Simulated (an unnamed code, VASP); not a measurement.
# Cross-check of Te2Pt (Moncheite) between VASP and the unnamed code, part 2 of 2

Wanted: the spread between two codes on one cell, functional and k mesh. The cell is taken from a series of runs on this material, whose earlier steps may have relaxed, scaled, displaced or heated it; both programs get it as it stands.

VASP 6.6.1 and the unnamed code.

So far: Set-up; the unnamed code: zone-centre phonons, PBE.

## (3) VASP: zone-centre phonons, PBE

Level of this step: PBE; plane waves and PAW (Te, Pt) (VASP).

The same cell, functional, mesh and smearing now go to VASP, with its own data sets.

Lines of VASP's logs that name or quote its potential files are left out.

File INCAR:

```
SYSTEM = Te2Pt
PREC = Accurate
ENCUT = 500
EDIFF = 1E-08
NELM = 120
ISMEAR = 1
SIGMA = 0.2
LREAL = .FALSE.
ALGO = Normal
GGA = PE
NBANDS = 17
LASPH = .TRUE.
LORBIT = 11
LWAVE = .FALSE.
LCHARG = .FALSE.
ISIF = 2
IBRION = 8
GGA_COMPAT = .FALSE.
KPAR = 2
```

File POSCAR:

```
Te2Pt
1.0
    4.0917174403      0.0000000000      0.0000000000
   -2.0458587201      3.5435312484      0.0000000000
    0.0000000000      0.0000000000      5.3534220136
Te Pt
2 1
Direct
    0.3333333333      0.6666666667      0.2542407917
    0.6666666667      0.3333333333      0.7457592083
    0.0000000000      0.0000000000      0.0000000000
```

File KPOINTS:

```
Automatic mesh
0
Gamma
4 4 4
0 0 0
```

Potentials, in the order of the species: Te and Pt (PBE family, release 64).

On the command line:

```sh
$ mpirun -np 2 vasp_std
```

Numbers of over 12 decimals in the logs are rounded to 6 here.

Output:

```text
[banner, memory and clock lines left out]
running    2 mpi-ranks, on    1 nodes
 distrk:  each k-point on    1 cores,    2 groups
 distr:  one band on    1 cores,    1 groups

 POSCAR found type information on POSCAR TePt
 POSCAR found :  2 types and       3 ions
 LDA part: xc-table for (Slater+PW92), standard interpolation
 POSCAR, INCAR and KPOINTS ok, starting setup
 FFT: planning ... GRIDC
 FFT: planning ... GRID_SOFT
 FFT: planning ... GRID
 WAVECAR not read
 entering main loop
       N       E                     dE             d eps       ncg     rms          rms(c)
DAV:   1     0.996097653951E+02    0.99610E+02   -0.92048E+03   450   0.106E+03
DAV:   2    -0.968693357441E+01   -0.10930E+03   -0.10622E+03   545   0.194E+02
DAV:   3    -0.139206124091E+02   -0.42337E+01   -0.41939E+01   530   0.385E+01
DAV:   4    -0.139813863225E+02   -0.60774E-01   -0.60756E-01   632   0.488E+00
DAV:   5    -0.139822921652E+02   -0.90584E-03   -0.90576E-03   532   0.489E-01    0.123E+01
DAV:   6    -0.137471945199E+02    0.23510E+00   -0.24873E+00   471   0.126E+01    0.829E+00
DAV:   7    -0.136206029168E+02    0.12659E+00   -0.57867E-01   467   0.707E+00    0.393E+00
DAV:   8    -0.135973055101E+02    0.23297E-01   -0.75514E-02   481   0.211E+00    0.894E-01
DAV:   9    -0.135959002397E+02    0.14053E-02   -0.70528E-03   511   0.690E-01    0.476E-01
DAV:  10    -0.135959090037E+02   -0.87640E-05   -0.13358E-03   527   0.230E-01    0.789E-02
DAV:  11    -0.135958807483E+02    0.28255E-04   -0.23944E-04   523   0.111E-01    0.458E-02
DAV:  12    -0.135958821572E+02   -0.14089E-05   -0.10918E-05   533   0.222E-02    0.370E-02
DAV:  13    -0.135958839428E+02   -0.17856E-05   -0.47288E-06   462   0.132E-02    0.129E-02
DAV:  14    -0.135958825356E+02    0.14072E-05   -0.41609E-06   488   0.167E-02    0.199E-03
DAV:  15    -0.135958825292E+02    0.63783E-08   -0.24844E-07   497   0.310E-03    0.554E-04
DAV:  16    -0.135958825417E+02   -0.12529E-07   -0.14423E-08   431   0.909E-04    0.392E-04
DAV:  17    -0.135958825409E+02    0.79808E-09   -0.17157E-09   259   0.293E-04
   1 F= -.13595883E+02 E0= -.13596176E+02  d E =0.880987E-03
 Linear response reoptimize wavefunctions to high precision
DAV:   1    -0.135958825410E+02   -0.11187E-09   -0.24110E-10   320   0.122E-04
DAV:   2    -0.135958825411E+02   -0.12278E-10   -0.12931E-11   230   0.350E-05
 Linear response DOF=           4
 Linear response progress:
  Degree of freedom:   1/  4
       N       E                     dE             d eps       ncg     rms          rms(c)
RMM:   1    -0.436165196584E-01   -0.43617E-01    0.40275E-02  2974   0.105E+00
RMM:   2    -0.431621609414E-01    0.45436E-03   -0.15121E-03  1909   0.219E-01    0.855E-02
RMM:   3    -0.430436453572E-01    0.11852E-03   -0.65736E-05  2014   0.498E-02    0.565E-02
RMM:   4    -0.429368275010E-01    0.10682E-03   -0.30550E-05  2056   0.317E-02    0.824E-03
RMM:   5    -0.429404640244E-01   -0.36365E-05   -0.82976E-07  2088   0.625E-03    0.522E-03
RMM:   6    -0.429432596464E-01   -0.27956E-05   -0.10111E-07  2098   0.222E-03    0.200E-03
RMM:   7    -0.429438602697E-01   -0.60062E-06   -0.27237E-07  2106   0.624E-04    0.732E-04
RMM:   8    -0.429436857660E-01    0.17450E-06   -0.15442E-07  2106   0.245E-04    0.125E-04
RMM:   9    -0.429434949053E-01    0.19086E-06   -0.10344E-07  2160   0.811E-05    0.149E-05
RMM:  10    -0.429434897487E-01    0.51566E-08   -0.60154E-08  2151   0.256E-05    0.841E-06
 first order change of Fermi-energy  -0.10616E-04
 force on displaced ion       1 direction 1 :  -5.000  -0.001  -0.001
 Linear response progress:
  Degree of freedom:   2/  4
       N       E                     dE             d eps       ncg     rms          rms(c)
RMM:   1    -0.549599719639E-01   -0.54960E-01    0.39291E-02  1016   0.104E+00
RMM:   2    -0.538953593353E-01    0.10646E-02   -0.14983E-03   682   0.216E-01    0.127E-01
RMM:   3    -0.537447913002E-01    0.15057E-03   -0.11490E-04   719   0.608E-02    0.872E-02
RMM:   4    -0.536325993345E-01    0.11219E-03   -0.51780E-05   721   0.405E-02    0.439E-02
RMM:   5    -0.535751073873E-01    0.57492E-04   -0.16217E-05   722   0.239E-02    0.112E-02
RMM:   6    -0.535782923376E-01   -0.31850E-05   -0.46488E-07   737   0.411E-03    0.672E-03
RMM:   7    -0.535795020079E-01   -0.12097E-05   -0.30192E-07   733   0.282E-03    0.116E-03
RMM:   8    -0.535783405257E-01    0.11615E-05   -0.33546E-08   750   0.839E-04    0.591E-04
RMM:   9    -0.535775857801E-01    0.75475E-06   -0.18663E-08   739   0.290E-04    0.133E-04
RMM:  10    -0.535776022373E-01   -0.16457E-07    0.32621E-09   769   0.636E-05    0.700E-05
RMM:  11    -0.535775493644E-01    0.52873E-07   -0.24320E-08   732   0.591E-05    0.282E-05
RMM:  12    -0.535775682545E-01   -0.18890E-07    0.16942E-08   794   0.157E-05    0.922E-06
RMM:  13    -0.535775782931E-01   -0.10039E-07   -0.30621E-09   697   0.130E-05    0.297E-06
RMM:  14    -0.535775787765E-01   -0.48345E-09   -0.26535E-09   560   0.951E-06    0.109E-06
 first order change of Fermi-energy  -0.64518E+00
 force on displaced ion       1 direction 3 :   0.000   0.000  -7.117
 Linear response progress:
  Degree of freedom:   3/  4
       N       E                     dE             d eps       ncg     rms          rms(c)
RMM:   1    -0.258509822948E+00   -0.25851E+00   -0.25532E-01  1390   0.323E+00
RMM:   2    -0.254326422937E+00    0.41834E-02   -0.64547E-03  1228   0.475E-01    0.165E-01
RMM:   3    -0.254378584904E+00   -0.52162E-04   -0.26831E-04  1304   0.104E-01    0.102E-01
RMM:   4    -0.254908861578E+00   -0.53028E-03   -0.37161E-04  1333   0.106E-01    0.165E-02
RMM:   5    -0.254888413333E+00    0.20448E-04   -0.24130E-05  1324   0.290E-02    0.839E-03
RMM:   6    -0.254912783544E+00   -0.24370E-04   -0.10439E-06  1361   0.693E-03    0.216E-03
RMM:   7    -0.254904600985E+00    0.81826E-05   -0.17411E-07  1375   0.210E-03    0.138E-03
RMM:   8    -0.254884440552E+00    0.20160E-04   -0.34942E-08  1375   0.857E-04    0.413E-04
RMM:   9    -0.254879716237E+00    0.47243E-05   -0.44815E-08  1354   0.859E-04    0.115E-04
RMM:  10    -0.254880270880E+00   -0.55464E-06    0.80926E-08  1356   0.265E-04    0.157E-05
RMM:  11    -0.254880311321E+00   -0.40441E-07   -0.73678E-08  1404   0.543E-05    0.844E-06
RMM:  12    -0.254880350271E+00   -0.38950E-07    0.71820E-09  1412   0.242E-05    0.217E-06
RMM:  13    -0.254880390355E+00   -0.40083E-07    0.31874E-10  1432   0.155E-05    0.868E-07
RMM:  14    -0.254880382470E+00    0.78850E-08    0.64672E-09  1116   0.125E-05    0.434E-07
 first order change of Fermi-energy   0.54008E-03
 force on displaced ion       3 direction 1 : -10.288   0.000   0.000
 Linear response progress:
  Degree of freedom:   4/  4
       N       E                     dE             d eps       ncg     rms          rms(c)
RMM:   1    -0.267834871564E+00   -0.26783E+00   -0.24804E-01   769   0.322E+00
RMM:   2    -0.264277455118E+00    0.35574E-02   -0.57548E-03   672   0.476E-01    0.181E-01
RMM:   3    -0.264197378301E+00    0.80077E-04   -0.38394E-04   713   0.120E-01    0.107E-01
RMM:   4    -0.264545764345E+00   -0.34839E-03   -0.37559E-04   717   0.103E-01    0.248E-02
RMM:   5    -0.264606109097E+00   -0.60345E-04   -0.13643E-05   703   0.225E-02    0.996E-03
RMM:   6    -0.264611361680E+00   -0.52526E-05   -0.15218E-06   717   0.773E-03    0.240E-03
RMM:   7    -0.264576805237E+00    0.34556E-04   -0.18006E-07   738   0.198E-03    0.346E-04
RMM:   8    -0.264574327406E+00    0.24778E-05    0.97256E-09   754   0.433E-04    0.143E-04
RMM:   9    -0.264573708708E+00    0.61870E-06    0.54451E-09   721   0.231E-04    0.503E-05
RMM:  10    -0.264573855890E+00   -0.14718E-06    0.15721E-08   767   0.670E-05    0.261E-05
RMM:  11    -0.264573994096E+00   -0.13821E-06    0.43758E-09   758   0.453E-05    0.122E-05
RMM:  12    -0.264574092281E+00   -0.98185E-07    0.16457E-08   751   0.333E-05    0.318E-06
RMM:  13    -0.264574124245E+00   -0.31964E-07   -0.68292E-09   803   0.203E-05    0.109E-06
RMM:  14    -0.264574115680E+00    0.85656E-08   -0.37050E-09   629   0.188E-05    0.230E-07
 first order change of Fermi-energy  -0.20621E-03
 force on displaced ion       3 direction 3 :  -0.000   0.000  -9.611
 Linear response finished
```

OUTCAR, selected parts (step 3):

```text
ion  position               nearest neighbor table
   1  0.333  0.667  0.254-   3 2.73   3 2.73   3 2.73   2 3.54   2 3.54   2 3.54   2 3.60   2 3.60
                             2 3.60
   2  0.667  0.333  0.746-   3 2.73   3 2.73   3 2.73   1 3.54   1 3.54   1 3.54   1 3.60   1 3.60
                             1 3.60
   3  0.000  0.000  0.000-   1 2.73   2 2.73   1 2.73   2 2.73   2 2.73   1 2.73

  LATTYP: Found a hexagonal cell.
 ALAT       =     4.0917174403
 C/A-ratio  =     1.3083557435

 Subroutine GETGRP returns: Found 12 space group operations
 (whereof 12 operations were pure point group operations)

The static configuration has the point symmetry D_3d.

 Found     13 irreducible k-points:

   k-points           NKPTS =     13   k-points in BZ     NKDIM =     13   number of bands    NBANDS=     17

   dimension x,y,z NGX =    30 NGY =   30 NGZ =   40
   dimension x,y,z NGXF=    60 NGYF=   60 NGZF=   80

   ENCUT  =  500.0 eV  36.75 Ry    6.06 a.u.   7.46  7.46  9.76*2*pi/ulx,y,z

   NELECT =      22.0000    total number of electrons

 k-points in reciprocal lattice and weights: Automatic mesh
   0.00000000  0.00000000  0.00000000       0.016
   0.25000000 -0.00000000  0.00000000       0.094
   0.50000000 -0.00000000  0.00000000       0.047
   0.25000000  0.25000000  0.00000000       0.094
   0.00000000  0.00000000  0.25000000       0.031
   0.25000000 -0.00000000  0.25000000       0.094
   0.00000000  0.25000000  0.25000000       0.094
   0.50000000 -0.00000000  0.25000000       0.094
   0.25000000  0.25000000  0.25000000       0.188
   0.00000000  0.00000000  0.50000000       0.016
   0.25000000 -0.00000000  0.50000000       0.094
   0.50000000 -0.00000000  0.50000000       0.047
   0.25000000  0.25000000  0.50000000       0.094

 average (electrostatic) potential at core
       1 -87.3041       2 -87.3041       3 -66.7698

  Total       -0.0290707     -0.0290707     -0.1459372     -0.0000000      0.0000000     -0.0000000
  in kB       -0.6000569     -0.6000569     -3.0123342     -0.0000000      0.0000000     -0.0000000
  external PRESSURE =      -1.4041494 kB  Pullay stress =       0.0000000 kB

  energy-cutoff  :      500.00
  volume of cell :       77.62
      direct lattice vectors                 reciprocal lattice vectors
     4.091717440  0.000000000  0.000000000     0.244396153  0.141102184  0.000000000
    -2.045858720  3.543531248  0.000000000     0.000000000  0.282204369  0.000000000
     0.000000000  0.000000000  5.353422014     0.000000000  0.000000000  0.186796408

 POSITION                                       TOTAL-FORCE (eV/Angst)
 -----------------------------------------------------------------------------------
     -0.00000      2.36235      1.36106        -0.000000      0.000000     -0.181036
      2.04586      1.18118      3.99236         0.000000      0.000000      0.181036
      0.00000      0.00000      0.00000         0.000000      0.000000      0.000000
 -----------------------------------------------------------------------------------
    total drift:                                0.000000     -0.000000     -0.000000

 Eigenvectors and eigenvalues of the dynamical matrix
 ----------------------------------------------------

   1 f  =    4.764940 THz    29.939000 2PiTHz  158.941286 cm-1    19.706199 meV
             X         Y         Z           dx          dy          dz
     -0.000000  2.362354  1.361058     0.352695    0.302908    0.000000
      2.045859  1.181177  3.992364     0.352695    0.302908   -0.000000
      0.000000  0.000000  0.000000    -0.571592   -0.490906    0.000000

   2 f  =    4.764940 THz    29.939000 2PiTHz  158.941286 cm-1    19.706199 meV
             X         Y         Z           dx          dy          dz
     -0.000000  2.362354  1.361058     0.302908   -0.352695    0.000000
      2.045859  1.181177  3.992364     0.302908   -0.352695   -0.000000
      0.000000  0.000000  0.000000    -0.490906    0.571592    0.000000

   3 f  =    4.609688 THz    28.963522 2PiTHz  153.762631 cm-1    19.064128 meV
             X         Y         Z           dx          dy          dz
     -0.000000  2.362354  1.361058    -0.000000    0.000000   -0.465473
      2.045859  1.181177  3.992364    -0.000000    0.000000   -0.465473
      0.000000  0.000000  0.000000    -0.000000    0.000000    0.752774

   4 f  =    4.249185 THz    26.698414 2PiTHz  141.737541 cm-1    17.573207 meV
             X         Y         Z           dx          dy          dz
     -0.000000  2.362354  1.361058    -0.000000    0.000000    0.707107
      2.045859  1.181177  3.992364    -0.000000    0.000000   -0.707107
      0.000000  0.000000  0.000000     0.000000   -0.000000    0.000000

   5 f  =    3.055610 THz    19.198964 2PiTHz  101.924180 cm-1    12.636982 meV
             X         Y         Z           dx          dy          dz
     -0.000000  2.362354  1.361058    -0.536428   -0.460701    0.000000
      2.045859  1.181177  3.992364     0.536428    0.460701   -0.000000
      0.000000  0.000000  0.000000     0.000000   -0.000000    0.000000

   6 f  =    3.055610 THz    19.198964 2PiTHz  101.924180 cm-1    12.636982 meV
             X         Y         Z           dx          dy          dz
     -0.000000  2.362354  1.361058    -0.460701    0.536428    0.000000
      2.045859  1.181177  3.992364     0.460701   -0.536428   -0.000000
      0.000000  0.000000  0.000000     0.000000   -0.000000    0.000000

   7 f/i=    0.000416 THz     0.002616 2PiTHz    0.013889 cm-1     0.001722 meV
             X         Y         Z           dx          dy          dz
     -0.000000  2.362354  1.361058    -0.000000    0.000000   -0.532292
      2.045859  1.181177  3.992364    -0.000000    0.000000   -0.532292
      0.000000  0.000000  0.000000    -0.000000    0.000000   -0.658279

   8 f/i=    0.004555 THz     0.028622 2PiTHz    0.151948 cm-1     0.018839 meV
             X         Y         Z           dx          dy          dz
     -0.000000  2.362354  1.361058    -0.419926    0.327895   -0.000000
      2.045859  1.181177  3.992364    -0.419926    0.327895    0.000000
      0.000000  0.000000  0.000000    -0.518221    0.404649    0.000000

   9 f/i=    0.004555 THz     0.028622 2PiTHz    0.151948 cm-1     0.018839 meV
             X         Y         Z           dx          dy          dz
     -0.000000  2.362354  1.361058     0.327895    0.419926   -0.000000
      2.045859  1.181177  3.992364     0.327895    0.419926   -0.000000
      0.000000  0.000000  0.000000     0.404649    0.518221    0.000000

 ELASTIC MODULI CONTR FROM IONIC RELAXATION (kBar)
 Direction    XX          YY          ZZ          XY          YZ          ZX
 --------------------------------------------------------------------------------
 XX        -383.7890   -281.9175   -348.8674     -0.0000    132.4180      0.0000
 YY        -281.9175   -383.7890   -348.8674     -0.0000   -132.4180     -0.0000
 ZZ        -348.8674   -348.8674   -365.6520     -0.0000     -0.0000      0.0000
 XY          -0.0000     -0.0000     -0.0000    -50.9358     -0.0000    110.6943
 YZ         132.4180   -132.4180     -0.0000     -0.0000   -344.2480     -0.0000
 ZX           0.0000     -0.0000      0.0000    110.6943     -0.0000   -240.5626
 --------------------------------------------------------------------------------
```

## (4) Side by side

Known differences besides the potentials themselves: VASP's run holds the zone centre alone; the data sets hold 50 valence electrons in the unnamed code (on its default PAW (the set named soft_2) files) and 22 in VASP; the cutoff is 420 eV in the unnamed code and 500 eV in VASP. Total energies have different zeros and are not compared.

The two programs side by side:

```csv
quantity,unnamed code,VASP,difference
optical mode 1 to 2 (cm⁻¹),101.7,101.9,-0.19 %
optical mode 3 (cm⁻¹),141.8,141.7,+0.08 %
optical mode 4 (cm⁻¹),154.1,153.8,+0.23 %
optical mode 5 to 6 (cm⁻¹),159.3,158.9,+0.26 %
```

Modes are paired by rising frequency, not by their patterns, so a pair may set unlike modes beside each other; they are those without the splitting of longitudinal modes.

## (5) Outcome

```
r.m.s. difference of the optical zone-centre modes, each program's sorted by frequency (zone-centre phonons, PBE) : 0.30 cm⁻¹
```

What this shows: The r.m.s. difference of the optical zone-centre modes, each program's sorted by frequency is 0.30 cm⁻¹ (zone-centre phonons, PBE). The data sets hold unlike numbers of valence electrons (50 in the unnamed code and 22 in VASP), so part of the differences may come from the potentials. How closely two codes agree says nothing of how well the functional describes the real material.

[Lines on the potential files, build, host, timing and source positions are cut from VASP's logs without a mark.]

[Logs are printed without paths, hosts, clocks, repeated set-up lines and the standing remarks that a program may print on its own settings, such as how far it seeks lower states.]

[Hosts, paths, dates, database ids (printed as entryN), source tags and the programs' standing remarks are cut or masked in the printed files.]

[VASP runs that did not converge can be left out without a line of their own.]
